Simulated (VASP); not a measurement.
# NbRu (P4/mmm) in VASP: further runs, part 2 of 2

VASP 6.6.1.

## (3) Single point, PBEsol

Input file INCAR:

```
ALGO = Fast
EDIFF = 1E-6
ENCUT = 520
GGA = PS
ISIF = 2
ISMEAR = 0
LASPH = T
LCHARG = F
LREAL = F
LWAVE = F
NBANDS = 20
NELM = 100
PREC = Accurate
SIGMA = 0.15
```

Input file KPOINTS:

```
k-points
0
Gamma
  18 18 16
```

Input file POSCAR:

```
NbRu
1.0
    2.7487809812      0.0000000000      0.0000000000
    0.0000000000      2.7487809812      0.0000000000
    0.0000000000      0.0000000000      4.0260478772
Nb Ru
1 1
Direct
    0.0000000000      0.0000000000      0.0000000000
    0.5000000000      0.5000000000      0.5000000000
```

Potentials or basis: VASP PAW PBE potentials, release 64 (Nb_sv, Ru_pv).

Run with:

```console
$ cat potpaw_PBE.64/Nb_sv/POTCAR potpaw_PBE.64/Ru_pv/POTCAR > POTCAR
$ mpirun -np 1 vasp_std > vasp.out
```

OUTCAR:

```text
EDIFF = 1E-6
   ENCUT = 520
   GGA = PS
   ISIF = 2
   ISMEAR = 0
   LASPH = T
   LREAL = F
   NELM = 100
   PREC = Accurate

 ion  position               nearest neighbor table
   1  0.000  0.000  0.000-   2 2.80   2 2.80   2 2.80   2 2.80   2 2.80   2 2.80   2 2.80   2 2.80

   2  0.500  0.500  0.500-   1 2.80   1 2.80   1 2.80   1 2.80   1 2.80   1 2.80   1 2.80   1 2.80

  LATTYP: Found a simple tetragonal cell.
 ALAT       =     2.7487809812
 C/A-ratio  =     1.4646666667

  Lattice vectors:

 A1 = (   2.7487809812,   0.0000000000,   0.0000000000)
 A2 = (   0.0000000000,   2.7487809812,   0.0000000000)
 A3 = (   0.0000000000,   0.0000000000,   4.0260478772)

Analysis of symmetry for initial positions (statically):
=====================================================================
 Subroutine PRICEL returns:
 Original cell was already a primitive cell.

 Routine SETGRP: Setting up the symmetry group for a
 simple tetragonal supercell.

 Subroutine GETGRP returns: Found 16 space group operations
 (whereof 16 operations were pure point group operations)
 out of a pool of 16 trial point group operations.

The static configuration has the point symmetry D_4h.

Analysis of symmetry for dynamics (positions and initial velocities):
=====================================================================
 Subroutine PRICEL returns:
 Original cell was already a primitive cell.

 Routine SETGRP: Setting up the symmetry group for a
 simple tetragonal supercell.

 Subroutine GETGRP returns: Found 16 space group operations
 (whereof 16 operations were pure point group operations)
 out of a pool of 16 trial point group operations.

The dynamic configuration has the point symmetry D_4h.

 Subroutine INISYM returns: Found 16 space group operations
 (whereof 16 operations are pure point group operations),
 and found     1 'primitive' translations

----------------------------------------------------------------------------------------

                                     Primitive cell

  volume of cell :      30.4200

  direct lattice vectors                    reciprocal lattice vectors
     2.748780981  0.000000000  0.000000000     0.363797628  0.000000000  0.000000000
     0.000000000  2.748780981  0.000000000     0.000000000  0.363797628  0.000000000
     0.000000000  0.000000000  4.026047877     0.000000000  0.000000000  0.248382541

  length of vectors
     2.748780981  2.748780981  4.026047877     0.363797628  0.363797628  0.248382541

  position of ions in fractional coordinates (direct lattice)
     0.000000000  0.000000000  0.000000000
     0.500000000  0.500000000  0.500000000

  ion indices of the primitive-cell ions
   primitive index   ion index
                 1           1
                 2           2

----------------------------------------------------------------------------------------

 KPOINTS: k-points

Automatic generation of k-mesh.
 Grid dimensions read from file:
 generate k-points for:   18   18   16

 Generating k-lattice:

  Cartesian coordinates                     Fractional coordinates (reciprocal lattice)
     0.020210979  0.000000000  0.000000000     0.055555556  0.000000000  0.000000000
     0.000000000  0.020210979  0.000000000     0.000000000  0.055555556  0.000000000
     0.000000000  0.000000000  0.015523909     0.000000000  0.000000000  0.062500000

  Length of vectors
     0.020210979  0.020210979  0.015523909

  Shift w.r.t. Gamma in fractional coordinates (k-lattice)
     0.000000000  0.000000000  0.000000000

 Subroutine IBZKPT returns following result:
 ===========================================

 Found    495 irreducible k-points:

 Following reciprocal coordinates:
            Coordinates               Weight
  0.000000  0.000000  0.000000      1.000000
  0.055556  0.000000  0.000000      4.000000
  0.111111  0.000000  0.000000      4.000000
  0.166667  0.000000  0.000000      4.000000
  0.222222  0.000000  0.000000      4.000000
  0.277778  0.000000  0.000000      4.000000
[... 16 lines left out ...]
  0.277778  0.111111  0.000000      8.000000
  0.333333  0.111111  0.000000      8.000000
 [... further k-points ...]
   k-points           NKPTS =    495   k-points in BZ     NKDIM =    495   number of bands    NBANDS=     20
   number of dos      NEDOS =    301   number of ions     NIONS =      2
   total plane-waves  NPLWV =  12000
   dimension x,y,z NGX =    20 NGY =   20 NGZ =   30
   dimension x,y,z NGXF=    40 NGYF=   40 NGZF=   60
   ions per type =               1   1
   NGX,Y,Z   is equivalent  to a cutoff of  12.10, 12.10, 12.39 a.u.
   NGXF,Y,Z  is equivalent  to a cutoff of  24.19, 24.19, 24.78 a.u.
 SYSTEM =  unknown system
   PREC   = accura    normal or accurate (medium, high low for compatibility)
   ISTART =      0    job   : 0-new  1-cont  2-samecut
   ICHARG =      2    charge: 1-file 2-atom 10-const
   ISPIN  =      1    spin polarized calculation?
   LNONCOLLINEAR =      F non collinear calculations
   LSORBIT =      F    spin-orbit coupling
   LASPH  =      T    aspherical Exc in radial PAW
   ENCUT  =  520.0 eV  38.22 Ry    6.18 a.u.   5.11  5.11  7.49*2*pi/ulx,y,z
   NELM   =    100;   NELMIN=  2; NELMDL= -5     # of ELM steps
   EDIFF  = 0.1E-05   stopping-criterion for ELM
   LREAL  =      F    real-space projection
   EDIFFG = 0.1E-04   stopping-criterion for IOM
   NSW    =      0    number of steps for IOM
   IBRION =     -1    ionic relax: 0-MD 1-quasi-New 2-CG
   NFREE  =      0    steps in history (QN), initial steepest desc. (CG)
   ISIF   =      2    stress and relaxation
   ISYM   =      2    0-nonsym 1-usesym 2-fastsym
   POTIM  = 0.5000    time-step for ionic-motion
   TEBEG  =    0.0;   TEEND  =   0.0 temperature during run
   PSTRESS=    0.0 pullay stress
   NELECT =      27.0000    total number of electrons
   NUPDOWN=      -1.0000    fix difference up-down
   EMIN   =  10.00;   EMAX   =-10.00  energy-range for DOS
   EFERMI =   0.00;   METHOD = LEGACY
   ISMEAR =     0;   SIGMA  =   0.15  broadening in eV -4-tet -1-fermi 0-gaus
   EFERMI_NEDOS =   21; number of points for ismear=-14 and -15
   IALGO  =     68    algorithm
   IMIX   =      4    mixing-type and parameters
     AMIX     =   0.40;   BMIX     =  1.00
     AMIX_MAG =   1.60;   BMIX_MAG =  1.00
  volume/ion in A,a.u.               =      15.21       102.64
  Fermi-wavevector in a.u.,A,eV,Ry     =   1.573293  2.973093 33.677844  2.475252
  Thomas-Fermi vector in A             =   2.674599
   LORBIT       =      0    0 simple, 1 ext, 2 COOP (PROOUT), +10 PAW based schemes
   GGA     = PS    functional components
   LHFCALC =     F    Hartree Fock is set to
   AEXX    =    0.0000 exact exchange contribution
   IVDW    =     0    specifies the selected vdW correction
   LEPSILON=     F    determine dielectric tensor
   LRPA    =     F    only Hartree local field effects (RPA)
 non-spin polarized calculation
 RMM-DIIS sequential band-by-band and
 Gauss-broadening in eV      SIGMA  =   0.15
  energy-cutoff  :      520.00
  volume of cell :       30.42
 maximum number of plane-waves:       840
   NGX = 11   NGY = 11   NGZ = 15

 number of electron      27.0000000 magnetization

 Free energy of the ion-electron system (eV)
  ---------------------------------------------------
  ext. energy  EPLUGINS =         0.00000000
  ---------------------------------------------------
  free energy    TOTEN  =       -21.16222436 eV

  energy without entropy =      -21.13630534  energy(sigma->0) =      -21.14926485

 E-fermi :  12.2567     XC(G=0): -13.5582

 val. band max:       12.2566123977   @ k =   0.4444   0.1667   0.3750
 cond. band min:      12.2590627814   @ k =   0.1111   0.0556   0.2500
 fundamental gap:      0.0024503836
 Fermi energy:        12.2567286387

 k-point     1 :       0.0000    0.0000    0.0000
  band No.  band energies     occupation
      1     -42.2773      2.00000
      2     -30.0228      2.00000
      3     -29.7700      2.00000
      4     -29.7700      2.00000
      5     -18.3516      2.00000
      6     -17.6872      2.00000
[... 12 lines left out ...]
     19      17.3497      0.00000
     20      25.5139      0.00000
[... 507 lines left out ...]
 k-point    24 :       0.3333    0.1111    0.0000
  band No.  band energies     occupation
      1     -42.1352      2.00000
      2     -30.1022      2.00000
      3     -29.9676      2.00000
      4     -29.7922      2.00000
      5     -18.6899      2.00000
      6     -18.2564      2.00000
[... 12 lines left out ...]
     19      21.1945      0.00000
     20      24.0700      0.00000

 [... further k-points ...]

------------------------ aborting loop because EDIFF is reached ----------------------------------------

  FORCE on cell =-STRESS in cart. coord.  units (eV):
  Direction    XX          YY          ZZ          XY          YZ          ZX
  --------------------------------------------------------------------------------------
  -------------------------------------------------------------------------------------
  Total        1.4893627      1.4893627     -1.3912239      0.0000000      0.0000000      0.0000000
  in kB       78.4425739     78.4425739    -73.2737460      0.0000000      0.0000000      0.0000000
  external PRESSURE =      27.8704673 kB  Pullay stress =       0.0000000 kB

 VOLUME and BASIS-vectors are now :
 -----------------------------------------------------------------------------
  energy-cutoff  :      520.00
  volume of cell :       30.42
      direct lattice vectors                 reciprocal lattice vectors
     2.748780981  0.000000000  0.000000000     0.363797628  0.000000000  0.000000000
     0.000000000  2.748780981  0.000000000     0.000000000  0.363797628  0.000000000
     0.000000000  0.000000000  4.026047877     0.000000000  0.000000000  0.248382541

 POSITION                                       TOTAL-FORCE (eV/Angst)
 -----------------------------------------------------------------------------------
      0.00000      0.00000      0.00000         0.000000      0.000000      0.000000
      1.37439      1.37439      2.01302         0.000000      0.000000      0.000000
 -----------------------------------------------------------------------------------
    total drift:                               -0.000000      0.000000      0.000000

  FREE ENERGIE OF THE ION-ELECTRON SYSTEM (eV)
  ---------------------------------------------------
  free  energy   TOTEN  =       -21.1622243601 eV

  energy  without entropy=      -21.1363053389  energy(sigma->0) =      -21.14926485
```

OSZICAR:

```text
N       E                     dE             d eps       ncg     rms          rms(c)
DAV:   1     0.295598436697E+03    0.29560E+03   -0.15830E+04 19824   0.143E+03
DAV:   2    -0.110766519987E+02   -0.30668E+03   -0.29954E+03 21508   0.508E+02
DAV:   3    -0.218387045634E+02   -0.10762E+02   -0.10304E+02 30624   0.875E+01
[... 12 lines left out ...]
RMM:  16    -0.211622131058E+02   -0.11926E-04   -0.10847E-04 31421   0.501E-02    0.110E-03
RMM:  17    -0.211622187822E+02   -0.56764E-05   -0.54555E-05 28266   0.345E-02    0.436E-03
RMM:  18    -0.211622218818E+02   -0.30996E-05   -0.28210E-05 25400   0.239E-02    0.374E-03
RMM:  19    -0.211622235323E+02   -0.16506E-05   -0.17733E-05 23929   0.215E-02    0.151E-02
RMM:  20    -0.211622243601E+02   -0.82778E-06   -0.86696E-06 21011   0.151E-02
   1 F= -.21162224E+02 E0= -.21149265E+02  d E =-.259190E-01
```

Run time: 7.7 min. Hardware: 1 thread of Intel Xeon 8259CL, shared host; peak memory 0.39 GiB.

Results:

| Item | Value |
| --- | --- |
| Free energy | -21.1622 eV |
| Pressure | 2.8 GPa |
| Band gap on the k mesh | zero (an odd number of electrons rules out a gap without spin polarisation) |

Levels at points of the mesh, in eV from the Fermi level:
```
           k point  band 12  band 13  band 14  band 15  band 16  band 17
(0.00, 0.00, 0.00)    -1.23    -1.21     0.85     1.30     3.74     4.86
(0.50, 0.00, 0.00)    -1.90    -1.32    -0.81     0.02     1.64     3.36
(0.50, 0.50, 0.00)     2.40     2.50     4.17     4.17     4.37     4.37
(0.00, 0.00, 0.50)    -1.26    -0.27    -0.27     0.57     0.98     2.57
(0.50, 0.00, 0.50)    -1.16    -0.72     1.38     1.98     2.61     3.56
(0.50, 0.50, 0.50)    -1.62    -1.62    -0.49     2.40     2.57     7.06
```

Caveat: the PAW data sets were made with another functional, which shifts forces and pressure a little.
